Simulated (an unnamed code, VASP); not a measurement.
# Cu3AsS4 (Pmn2_1 (measured, COD) Cu3AsS4, displaced supercell) in two plane-wave programs

One calculation is typed for both programs; each brings its own data sets and cutoff. How far apart do they land? The cell is taken from a series of runs on this material, whose earlier steps may have relaxed, scaled, displaced or heated it; both programs get it as it stands.

Calculated with the unnamed code; plane waves, with VASP 6.6.1 beside it; single point at PBE.

## (1) Starting point

The cell holds 64 atoms: 24 Cu, 8 As and 32 S. Cell: a = 7.430 Å, b = 12.920 Å, c = 12.360 Å, α = 90.0°, β = 90.0°, γ = 90.0°. It derives from Cu3AsS4 (Pmn2_1 (measured, COD)), repeated 1×2×2. As first built, before any earlier steps moved the atoms (in the runner's words): Pmn2_1 (measured, COD) Cu3AsS4 (cell 7.43, 6.46, 6.18, 90, 90, 90), 1 x 2 x 2 conventional cells; every coordinate displaced by a Gaussian of 0.05 A.

## (2) VASP: single point, PBE

A single point gives forces, pressure and levels at one fixed geometry, so differences don't come from the geometry; what else differs is listed under the comparison.

Lines of VASP's logs that name or quote its potential files are left out.

Input file INCAR:

```
SYSTEM = Cu3AsS4
PREC = Accurate
ENCUT = 400
EDIFF = 1E-05
NELM = 100
ISMEAR = 0
SIGMA = 0.025
LREAL = Auto
ALGO = Fast
GGA = PE
NBANDS = 296
LASPH = .TRUE.
LORBIT = 11
LWAVE = .FALSE.
LCHARG = .FALSE.
NCORE = 8
ISIF = 2
```

Input file POSCAR:

```
Cu3AsS4
1.0
    7.4300000000      0.0000000000      0.0000000000
    0.0000000000     12.9200000000      0.0000000000
    0.0000000000      0.0000000000     12.3600000000
Cu As S
24 8 32
Direct
    0.0082900000      0.0785800000      0.2499100000
    0.4999000000      0.4132500000      0.9990600000
    0.7634800000      0.1716900000      0.4969000000
    0.7413100000      0.3214600000      0.2437700000
    0.2562400000      0.3295800000      0.2471300000
    0.2587300000      0.1713200000      0.4959000000
    0.9929000000      0.0717000000      0.7559300000
    0.5095100000      0.4133400000      0.4917400000
    0.7583500000      0.1692900000      0.9940500000
    0.7437000000      0.3279600000      0.7402000000
    0.2603300000      0.3378400000      0.7424300000
    0.2458200000      0.1674400000      0.9861900000
    0.0032700000      0.5818100000      0.2475300000
    0.4974800000      0.9210600000      0.0043400000
    0.7435500000      0.6694300000      0.4940000000
    0.7550400000      0.8286000000      0.2387500000
    0.2460000000      0.8329300000      0.2491900000
    0.2431800000      0.6674200000      0.4905400000
    0.9968100000      0.5774800000      0.7499100000
    0.4939900000      0.9167300000      0.4974500000
    0.7551200000      0.6674800000      0.9944700000
    0.7565100000      0.8381900000      0.7444100000
    0.2573700000      0.8352700000      0.7392200000
    0.2517400000      0.6626600000      0.9974900000
    0.0174500000      0.4161600000      0.0000600000
    0.4909000000      0.0924800000      0.2530200000
    0.9886400000      0.4187700000      0.5019900000
    0.4928800000      0.0839100000      0.7503600000
    0.0091400000      0.9130200000      0.0004300000
    0.4898800000      0.5909100000      0.2522700000
    0.0009200000      0.9168500000      0.4990000000
    0.4953600000      0.5895000000      0.7432700000
    0.0151100000      0.4160100000      0.1796300000
    0.4997800000      0.0840800000      0.4273200000
    0.0098900000      0.0692400000      0.4334200000
    0.4994800000      0.4304200000      0.1950800000
    0.7397400000      0.1588300000      0.1834200000
    0.7430200000      0.3319100000      0.4318800000
    0.2421100000      0.3432600000      0.4344500000
    0.2574100000      0.1686300000      0.1828800000
    0.0015500000      0.4147200000      0.6644100000
    0.4929200000      0.0765400000      0.9281400000
    0.0106200000      0.0638500000      0.9291900000
    0.4987100000      0.4270600000      0.6896600000
    0.7469100000      0.1647300000      0.6781500000
    0.7649100000      0.3360900000      0.9307300000
    0.2492700000      0.3328300000      0.9316200000
    0.2520200000      0.1674900000      0.6817700000
    0.0032500000      0.9176000000      0.1810000000
    0.4922100000      0.5839400000      0.4252200000
    0.9945100000      0.5636200000      0.4409100000
    0.5120400000      0.9240400000      0.1852700000
    0.7417400000      0.6642400000      0.1859600000
    0.7479700000      0.8323900000      0.4287400000
    0.2564200000      0.8264900000      0.4393700000
    0.2514600000      0.6637100000      0.1835700000
    0.0059200000      0.9138700000      0.6736400000
    0.4916500000      0.5889500000      0.9292000000
    0.0033200000      0.5787200000      0.9377300000
    0.5012000000      0.9245800000      0.6919600000
    0.7553400000      0.6686600000      0.6835900000
    0.7500900000      0.8423600000      0.9358400000
    0.2547300000      0.8390600000      0.9332300000
    0.2593700000      0.6649500000      0.6864900000
```

Input file KPOINTS:

```
Automatic mesh
0
Gamma
5 3 3
0 0 0
```

The projector-augmented-wave data sets are Cu, As and S (PBE family, release 64).

The run is started by

```
$ mpirun -np 8 vasp_std
```

Numbers of over 12 decimals in the logs are rounded to 6 here.

The program printed:

```text
[banner, memory and clock lines left out]
running    8 mpi-ranks, on    1 nodes
[...]
|                                                                             |
|           W    W    AA    RRRRR   N    N  II  N    N   GGGG   !!!           |
|           W    W   A  A   R    R  NN   N  II  NN   N  G    G  !!!           |
|           W    W  A    A  R    R  N N  N  II  N N  N  G       !!!           |
|           W WW W  AAAAAA  RRRRR   N  N N  II  N  N N  G  GGG   !            |
|           WW  WW  A    A  R   R   N   NN  II  N   NN  G    G                |
|           W    W  A    A  R    R  N    N  II  N    N   GGGG   !!!           |
|                                                                             |
|     For optimal performance we recommend to set                             |
|       NCORE = 2 up to number-of-cores-per-socket                            |
|     NCORE specifies how many cores store one orbital (NPAR=cpu/NCORE).      |
|     This setting can greatly improve the performance of VASP for DFT.       |
|     The default, NCORE=1 might be grossly inefficient on modern             |
|     multi-core architectures or massively parallel machines. Do your        |
|     Unfortunately you need to use the default for GW and RPA                |
|     calculations (for HF NCORE is supported but not extensively tested      |
|     yet).                                                                   |
|                                                                             |

 LDA part: xc-table for (Slater+PW92), standard interpolation
 POSCAR, INCAR and KPOINTS ok, starting setup
[...]
entering main loop
       N       E                     dE             d eps       ncg     rms          rms(c)
DAV:   1     0.502718566077E+04    0.50272E+04   -0.16692E+05 13616   0.159E+03
DAV:   2     0.802213358365E+03   -0.42250E+04   -0.40721E+04 13616   0.436E+02
DAV:   3    -0.144276335949E+03   -0.94649E+03   -0.88815E+03 17224   0.222E+02
DAV:   4    -0.286343637865E+03   -0.14207E+03   -0.13660E+03 21512   0.939E+01
[...]
RMM:  19    -0.268658426534E+03    0.80151E-04   -0.48933E-04 18066   0.392E-02    0.633E-02
RMM:  20    -0.268658367771E+03    0.58763E-04   -0.39119E-04 18691   0.335E-02    0.848E-03
RMM:  21    -0.268658372341E+03   -0.45705E-05   -0.53352E-05 12372   0.240E-02
   1 F= -.26865837E+03 E0= -.26865837E+03  d E =-.815432E-08
```

Hardware: 8 MPI ranks of Intel Xeon Platinum 8559C (Emerald Rapids), shared host.

OUTCAR, selected parts (step 2):

```text
  Total        9.6509319     20.9383861     18.5939794     -3.0428528     -3.9017090      0.7252542
  in kB       13.0319689     28.2737875     25.1080584     -4.1088636     -5.2686052      0.9793344
  external PRESSURE =      22.1379383 kB  Pullay stress =       0.0000000 kB

 POSITION                                       TOTAL-FORCE (eV/Angst)
 -----------------------------------------------------------------------------------
      0.06159      1.01525      3.08889        -0.077860      0.171632     -0.068950
      3.71426      5.33919     12.34838         0.232318      0.293737      0.108878
      5.67266      2.21823      6.14168        -0.144550     -0.482831     -0.161856
      5.50793      4.15326      3.01300         0.238059      0.524788      0.031362
      1.90386      4.25817      3.05453        -0.049630      0.344626      0.213813
      1.92236      2.21345      6.12932        -0.087861      0.152791      0.053642
      7.37725      0.92636      9.34329        -0.026923      0.313013     -0.929634
      3.78566      5.34035      6.07791        -0.565347      0.373654      0.500621
      5.63454      2.18723     12.28646        -0.122345     -0.231482     -0.089429
      5.52569      4.23724      9.14887         0.104773      0.234351      0.180820
      1.93425      4.36489      9.17643        -0.284139     -0.278482      0.116427
      1.82644      2.16332     12.18931         0.084223     -0.181861      0.291314
      0.02430      7.51699      3.05947        -0.250712     -0.127352      0.148385
      3.69628     11.90010      0.05364         0.114286     -0.174177      0.156586
[...]
-----------------------------------------------------------------------------------
    total drift:                                0.011390     -0.030930     -0.027295

  FREE ENERGIE OF THE ION-ELECTRON SYSTEM (eV)
  ---------------------------------------------------
  free  energy   TOTEN  =      -268.6583723414 eV

  energy  without entropy=     -268.6583723332  energy(sigma->0) =     -268.65837234

[... 2 further parts left out ...]
```

This run has no spin polarisation, so a moment on Cu, if there is one, isn't seen.

## (3) the unnamed code: single point, PBE

The unnamed code runs on its default PAW (the set named soft_2) files.

The same cell, functional, mesh and smearing now go to the unnamed code, which takes its cutoff from its data sets.

Input file input.yaml:

```yaml
crystal:
  lattice:
    - [7.43, 0.0, 0.0]
    - [0.0, 12.92, 0.0]
    - [0.0, 0.0, 12.36]
  atoms:
    - { symbol: Cu, position: [0.00829, 0.07858, 0.24991] }
    - { symbol: Cu, position: [0.4999, 0.41325, 0.99906] }
    - { symbol: Cu, position: [0.76348, 0.17169, 0.4969] }
    - { symbol: Cu, position: [0.74131, 0.32146, 0.24377] }
    - { symbol: Cu, position: [0.25624, 0.32958, 0.24713] }
    - { symbol: Cu, position: [0.25873, 0.17132, 0.4959] }
    - { symbol: As, position: [0.01745, 0.41616, 6.0e-05] }
    - { symbol: As, position: [0.4909, 0.09248, 0.25302] }
    - { symbol: S, position: [0.01511, 0.41601, 0.17963] }
    - { symbol: S, position: [0.49978, 0.08408, 0.42732] }
    - { symbol: S, position: [0.00989, 0.06924, 0.43342] }
    - { symbol: S, position: [0.49948, 0.43042, 0.19508] }
    - { symbol: S, position: [0.73974, 0.15883, 0.18342] }
    - { symbol: S, position: [0.74302, 0.33191, 0.43188] }
    - { symbol: S, position: [0.24211, 0.34326, 0.43445] }
    - { symbol: S, position: [0.25741, 0.16863, 0.18288] }
    - { symbol: Cu, position: [0.9929, 0.0717, 0.75593] }
    - { symbol: Cu, position: [0.50951, 0.41334, 0.49174] }
    - { symbol: Cu, position: [0.75835, 0.16929, 0.99405] }
    - { symbol: Cu, position: [0.7437, 0.32796, 0.7402] }
    - { symbol: Cu, position: [0.26033, 0.33784, 0.74243] }
    - { symbol: Cu, position: [0.24582, 0.16744, 0.98619] }
    - { symbol: As, position: [0.98864, 0.41877, 0.50199] }
    - { symbol: As, position: [0.49288, 0.08391, 0.75036] }
    - { symbol: S, position: [0.00155, 0.41472, 0.66441] }
    - { symbol: S, position: [0.49292, 0.07654, 0.92814] }
    - { symbol: S, position: [0.01062, 0.06385, 0.92919] }
    - { symbol: S, position: [0.49871, 0.42706, 0.68966] }
    - { symbol: S, position: [0.74691, 0.16473, 0.67815] }
    - { symbol: S, position: [0.76491, 0.33609, 0.93073] }
    - { symbol: S, position: [0.24927, 0.33283, 0.93162] }
    - { symbol: S, position: [0.25202, 0.16749, 0.68177] }
    - { symbol: Cu, position: [0.00327, 0.58181, 0.24753] }
    - { symbol: Cu, position: [0.49748, 0.92106, 0.00434] }
    - { symbol: Cu, position: [0.74355, 0.66943, 0.494] }
    - { symbol: Cu, position: [0.75504, 0.8286, 0.23875] }
    - { symbol: Cu, position: [0.246, 0.83293, 0.24919] }
    - { symbol: Cu, position: [0.24318, 0.66742, 0.49054] }
    - { symbol: As, position: [0.00914, 0.91302, 0.00043] }
    - { symbol: As, position: [0.48988, 0.59091, 0.25227] }
    - { symbol: S, position: [0.00325, 0.9176, 0.181] }
    - { symbol: S, position: [0.49221, 0.58394, 0.42522] }
    - { symbol: S, position: [0.99451, 0.56362, 0.44091] }
    - { symbol: S, position: [0.51204, 0.92404, 0.18527] }
    - { symbol: S, position: [0.74174, 0.66424, 0.18596] }
    - { symbol: S, position: [0.74797, 0.83239, 0.42874] }
    - { symbol: S, position: [0.25642, 0.82649, 0.43937] }
    - { symbol: S, position: [0.25146, 0.66371, 0.18357] }
    - { symbol: Cu, position: [0.99681, 0.57748, 0.74991] }
    - { symbol: Cu, position: [0.49399, 0.91673, 0.49745] }
    - { symbol: Cu, position: [0.75512, 0.66748, 0.99447] }
    - { symbol: Cu, position: [0.75651, 0.83819, 0.74441] }
    - { symbol: Cu, position: [0.25737, 0.83527, 0.73922] }
    - { symbol: Cu, position: [0.25174, 0.66266, 0.99749] }
    - { symbol: As, position: [0.00092, 0.91685, 0.499] }
    - { symbol: As, position: [0.49536, 0.5895, 0.74327] }
    - { symbol: S, position: [0.00592, 0.91387, 0.67364] }
    - { symbol: S, position: [0.49165, 0.58895, 0.9292] }
    - { symbol: S, position: [0.00332, 0.57872, 0.93773] }
    - { symbol: S, position: [0.5012, 0.92458, 0.69196] }
    - { symbol: S, position: [0.75534, 0.66866, 0.68359] }
    - { symbol: S, position: [0.75009, 0.84236, 0.93584] }
    - { symbol: S, position: [0.25473, 0.83906, 0.93323] }
    - { symbol: S, position: [0.25937, 0.66495, 0.68649] }
kpoints:
  mp_grid: { grid: [5, 3, 3] }
hamiltonian:
  xc: pbe
scf:
  occupations: { method: gaussian, width: 0.025 }
output:
  forces: true
  stress: true
  populations: true
  dos:
    method: { smearing: { sigma: 0.15 } }
    de: 0.1
    projected: { site_lists: { As: [As], Cu: [Cu], S: [S] } }
  eigenvalues: true
```

The run is started by

```
$ dft run input.yaml --threads 8 --pin off --max-ram 15872MiB --backend cpu --events-out ev --progress --plain --runs-dir out
```

The program printed:

```text
Engine: dft, aarch64-unknown-linux-gnu
Pseudopotentials: kind: paw
Pseudopotential: Cu, paw, valence charge 19, recommended cutoff 420 eV (normal), Cu.paw
Pseudopotential: As, paw, valence charge 15, recommended cutoff 420 eV (normal), As.paw
Pseudopotential: S, paw, valence charge 6, recommended cutoff 420 eV (normal), S.paw
Functional definition: PBE
  parameter kappa = 0.804
  parameter beta = 0.066725
  exchange = pbe_x(kappa = kappa, mu = beta*pi^2/3)
  correlation = pbe_c(beta = beta)
Crystal: 64 atoms, lattice volume = 1186.506 Å³
Basis set: ecut = 420 eV, 23195 PW (Γ), exchange–correlation on 100×180×180 points (8 copies of the dense FFT grid, shifted against one another)
Bands: 461, of which v1, the nominal top of the filled ones, is band 384 counted from 1 (383 counted from 0)
Symmetry: 1 space group operations
Space group: P1 (ITA 1), of the structure as read, at distance tolerance 1.1e-4 Å
k-points: 23 of 45 (time reversal used)
Non-local potential: Cu, projectors of the file, l = 0: 3, l = 1: 2, l = 2: 3, l = 3: 1
Non-local potential: As, projectors of the file, l = 0: 2, l = 1: 2, l = 2: 3, l = 3: 1
Non-local potential: S, projectors of the file, l = 0: 2, l = 1: 2, l = 2: 2
PAW form: soft (Blöchl's): semilocal exchange-correlation on the pseudo side does not see the compensation charge
PAW one-centre angular grid: Cu, 590 points (default); XC on 64 Gauss nodes
PAW one-centre angular grid: As, 590 points (default); XC on 64 Gauss nodes
PAW one-centre angular grid: S, 110 points (default); XC on 64 Gauss nodes
Initial density: superposition of atomic densities (neutral atoms: chi_scale 0, normalization atom), corrected by the library's trained network
Initial wavefunctions: pseudopotential atomic-orbital guess
Functional: x = pbe(κ = 0.804, μ = 0.219515), c = pbe(β = 0.066725)
SCF iter   1: F=—  HF=-226729.020128 eV  |F-HF|=—  |Δ(HF+E_count)|=         —  Δρ=2.34e-3  dr2=9.40e-2  ethr=1.77e-3  ⟨swp⟩=6.0  Hψ=40782  notcnv=0  defer=144
preconditioner: auto → Resta (q_TF=auto, 2.538 Å⁻¹)  ε∞=8.8  [insulator: Δε(μ)=0.175 eV  Ē_g=8.615 eV  σ=0.025 eV  W_gap=1.00  n_scr=312 (ndim 8)  ℏωp=24.0 eV  f_vac=0.053  D(μ)=0.00/eV (n_scr^D=0)  ε∞_Penn≈8.8]
SCF iter   2: F=—  HF=-226729.013427 eV  |F-HF|=—  |Δ(HF+E_count)|=   6.70e-3  Δρ=2.14e-3  dr2=3.61e-2  ethr=1.22e-5  ⟨swp⟩=2.0  Hψ=18101  notcnv=0  defer=1587
SCF iter   3: F=—  HF=-226729.010518 eV  |F-HF|=—  |Δ(HF+E_count)|=   2.91e-3  Δρ=1.45e-3  dr2=2.59e-2  ethr=4.70e-6  ⟨swp⟩=2.0  Hψ=17963  notcnv=0  defer=1587
SCF iter   4: F=—  HF=-226729.008707 eV  |F-HF|=—  |Δ(HF+E_count)|=   1.81e-3  Δρ=3.42e-4  dr2=1.72e-3  ethr=3.38e-6  ⟨swp⟩=2.0  Hψ=11872  notcnv=0  defer=1587
SCF iter   5: F=—  HF=-226729.008962 eV  |F-HF|=—  |Δ(HF+E_count)|=   2.55e-4  Δρ=3.92e-4  dr2=1.42e-3  ethr=2.23e-7  ⟨swp⟩=2.0  Hψ=17756  notcnv=0  defer=1587
SCF iter   6: F=—  HF=-226729.008786 eV  |F-HF|=—  |Δ(HF+E_count)|=   1.76e-4  Δρ=8.91e-5  dr2=1.28e-4  ethr=1.85e-7  ⟨swp⟩=2.0  Hψ=12667  notcnv=0  defer=1587
SCF iter   7: F=—  HF=-226729.008797 eV  |F-HF|=—  |Δ(HF+E_count)|=   1.06e-5  Δρ=7.36e-5  dr2=5.47e-5  ethr=1.67e-8  ⟨swp⟩=2.0  Hψ=17687  notcnv=0  defer=1587
SCF iter   8: F=—  HF=-226729.008491 eV  |F-HF|=—  |Δ(HF+E_count)|=   3.06e-4  Δρ=5.43e-5  dr2=2.67e-5  ethr=7.12e-9  ⟨swp⟩=2.0  Hψ=17687  notcnv=0  defer=1587
SCF iter   9: F=—  HF=-226729.008494 eV  |F-HF|=—  |Δ(HF+E_count)|=   3.93e-6  Δρ=2.76e-5  dr2=7.79e-6  ethr=3.47e-9  ⟨swp⟩=2.0  Hψ=17043  notcnv=0  defer=1587
SCF iter  10: F=—  HF=-226729.008499 eV  |F-HF|=—  |Δ(HF+E_count)|=   4.14e-6  Δρ=3.11e-5  dr2=8.14e-6  ethr=1.01e-9  ⟨swp⟩=2.0  Hψ=17687  notcnv=0  defer=1587
SCF iter  11: F=—  HF=-226729.008498 eV  |F-HF|=—  |Δ(HF+E_count)|=   1.08e-6  Δρ=6.86e-6  dr2=5.02e-7  ethr=1.01e-9  ⟨swp⟩=2.0  Hψ=17687  notcnv=0  defer=1587
SCF iter  12: F=—  HF=-226729.008498 eV  |F-HF|=—  |Δ(HF+E_count)|=   1.12e-7  Δρ=2.56e-6  dr2=1.01e-7  ethr=6.53e-11  ⟨swp⟩=2.0  Hψ=12503  notcnv=0  defer=1587
SCF iter  13: F=—  HF=-226729.008498 eV  |F-HF|=—  |Δ(HF+E_count)|=   1.44e-7  Δρ=4.36e-6  dr2=1.77e-7  ethr=1.30e-11  ⟨swp⟩=9.1  Hψ=45432  notcnv=0
SCF iter  14: F=-226729.008498 eV  HF=-226729.008498 eV  |F-HF|=3.25e-8  |Δ(HF+E_count)|=   3.90e-9  Δρ=2.05e-6  dr2=3.93e-8  ethr=1.30e-11  ⟨swp⟩=1.0  Hψ=28198  notcnv=0
SCF 1 converged in 14 iterations: F = -226729.008498 eV  dr2 = 3.93e-8
  greatest PAW one-centre occupation: 1.000 electrons in one spin orbital (limit 2), on the Cu atom at site 18 (counted from 0), in its partial waves of l = 0
SCF converged after 14 iterations
Free energy (F): -226729.008498 eV
Harris-Foulkes:  -226729.008498 eV  (|F-HF|=3.25e-8)
Internal energy: -226729.008497 eV  (E = F + TS)
E sigma→0 (E₀):  -226729.008498 eV
Entropy (-TS):   -0.000000 eV (-0.000 meV/atom)
Fermi energy:    8.746103 eV
--- Per-component energies (eV) ---
  E_band       = -14032.479173
[...]
k-point 22: bands = [... 380 lower, 8.1996, 8.2533, 8.3125, 8.3808, 9.3676, 9.4107, 9.4629, 9.5360, ... 73 higher]
--- Löwdin populations: 64 sites ---
  site symbol       q [e]
     0     Cu     18.3722
     1     Cu     18.3929
     2     Cu     18.3755
     3     Cu     18.3901
     4     Cu     18.3647
     5     Cu     18.3813
     6     As     14.3090
     7     As     14.2892
     8      S      6.4774
     9      S      6.4533
    10      S      6.4333
    11      S      6.4913
    12      S      6.4513
    13      S      6.4698
    14      S      6.5107
    15      S      6.4293
    16     Cu     18.3762
    17     Cu     18.3735
    18     Cu     18.4017
    19     Cu     18.3822
    20     Cu     18.3750
    21     Cu     18.3794
    22     As     14.2330
    23     As     14.3114
[...]
56      S      6.4462
    57      S      6.5144
    58      S      6.4545
    59      S      6.4472
    60      S      6.4809
    61      S      6.4794
    62      S      6.4637
    63      S      6.4287
  spilling = 0.007626 (of n_electrons = 768.000000)
```

Run time: 16 min. Hardware: 8 threads of Arm Neoverse V1, shared host; peak memory 11 GiB.

## (4) Comparison

Known differences besides the potentials themselves: the data sets hold 768 valence electrons in the unnamed code (default PAW (the set named soft_2) files) and 496 in VASP; the cutoff is 420 eV in the unnamed code and 400 eV in VASP (PREC = Accurate, projectors in real space). Total energies have different zeros and are not compared.

Compared:

| quantity | unnamed code | VASP | difference |
| --- | --- | --- | --- |
| pressure (GPa) | 2.27 | 2.21 | +0.05 |
| gap on the k mesh (eV) | 0.138 | 0.168 | -0.030 |

Forces on 9 of the 64 atoms, those with the largest forces and the largest differences (eV/Å; atoms numbered as in POSCAR):

| atom | unnamed code x, y, z | VASP x, y, z |
| --- | --- | --- |
| As26 | 0.554, -1.505, -0.880 | 0.559, -1.528, -0.901 |
| As27 | 0.047, -3.105, -2.590 | 0.047, -3.158, -2.643 |
| As31 | -0.069, -1.678, -0.980 | -0.076, -1.706, -0.995 |
| S35 | -0.112, 1.880, -0.243 | -0.110, 1.865, -0.236 |
| S41 | -0.018, -0.183, 4.339 | -0.021, -0.191, 4.369 |
| S43 | -0.460, 2.114, 0.521 | -0.463, 2.102, 0.531 |
| S51 | -0.085, 4.070, -1.589 | -0.089, 4.090, -1.601 |
| S52 | -0.685, 0.041, 0.374 | -0.692, 0.083, 0.394 |
| S54 | 0.156, 0.078, 0.192 | 0.194, 0.102, 0.207 |

The forces differ by 16 meV/Å r.m.s., which is 2.1 % of the r.m.s. force of 0.77 eV/Å (both taken over all components). A gap on the mesh is an upper bound, since the band edges may lie between its points.

## (5) Summary of results

```
r.m.s. force difference (single point, PBE) : 2.1 % of the r.m.s. force
```

What this shows: The r.m.s. force difference is 2.1 % of the r.m.s. force (single point, PBE), within the 3 % picked in this series as the mark of a large difference. Such differences can come from data sets, numerical settings and the points named under the comparisons, not from the functional's error against experiment.

[Lines on the potential files, build, host, timing and source positions are cut from VASP's logs without a mark.]

[Logs are printed without paths, hosts, clocks, repeated set-up lines and the standing remarks that a program may print on its own settings, such as how far it seeks lower states.]

[Hosts, paths, dates, database ids (printed as entryN), source tags and the programs' standing remarks are cut or masked in the printed files.]
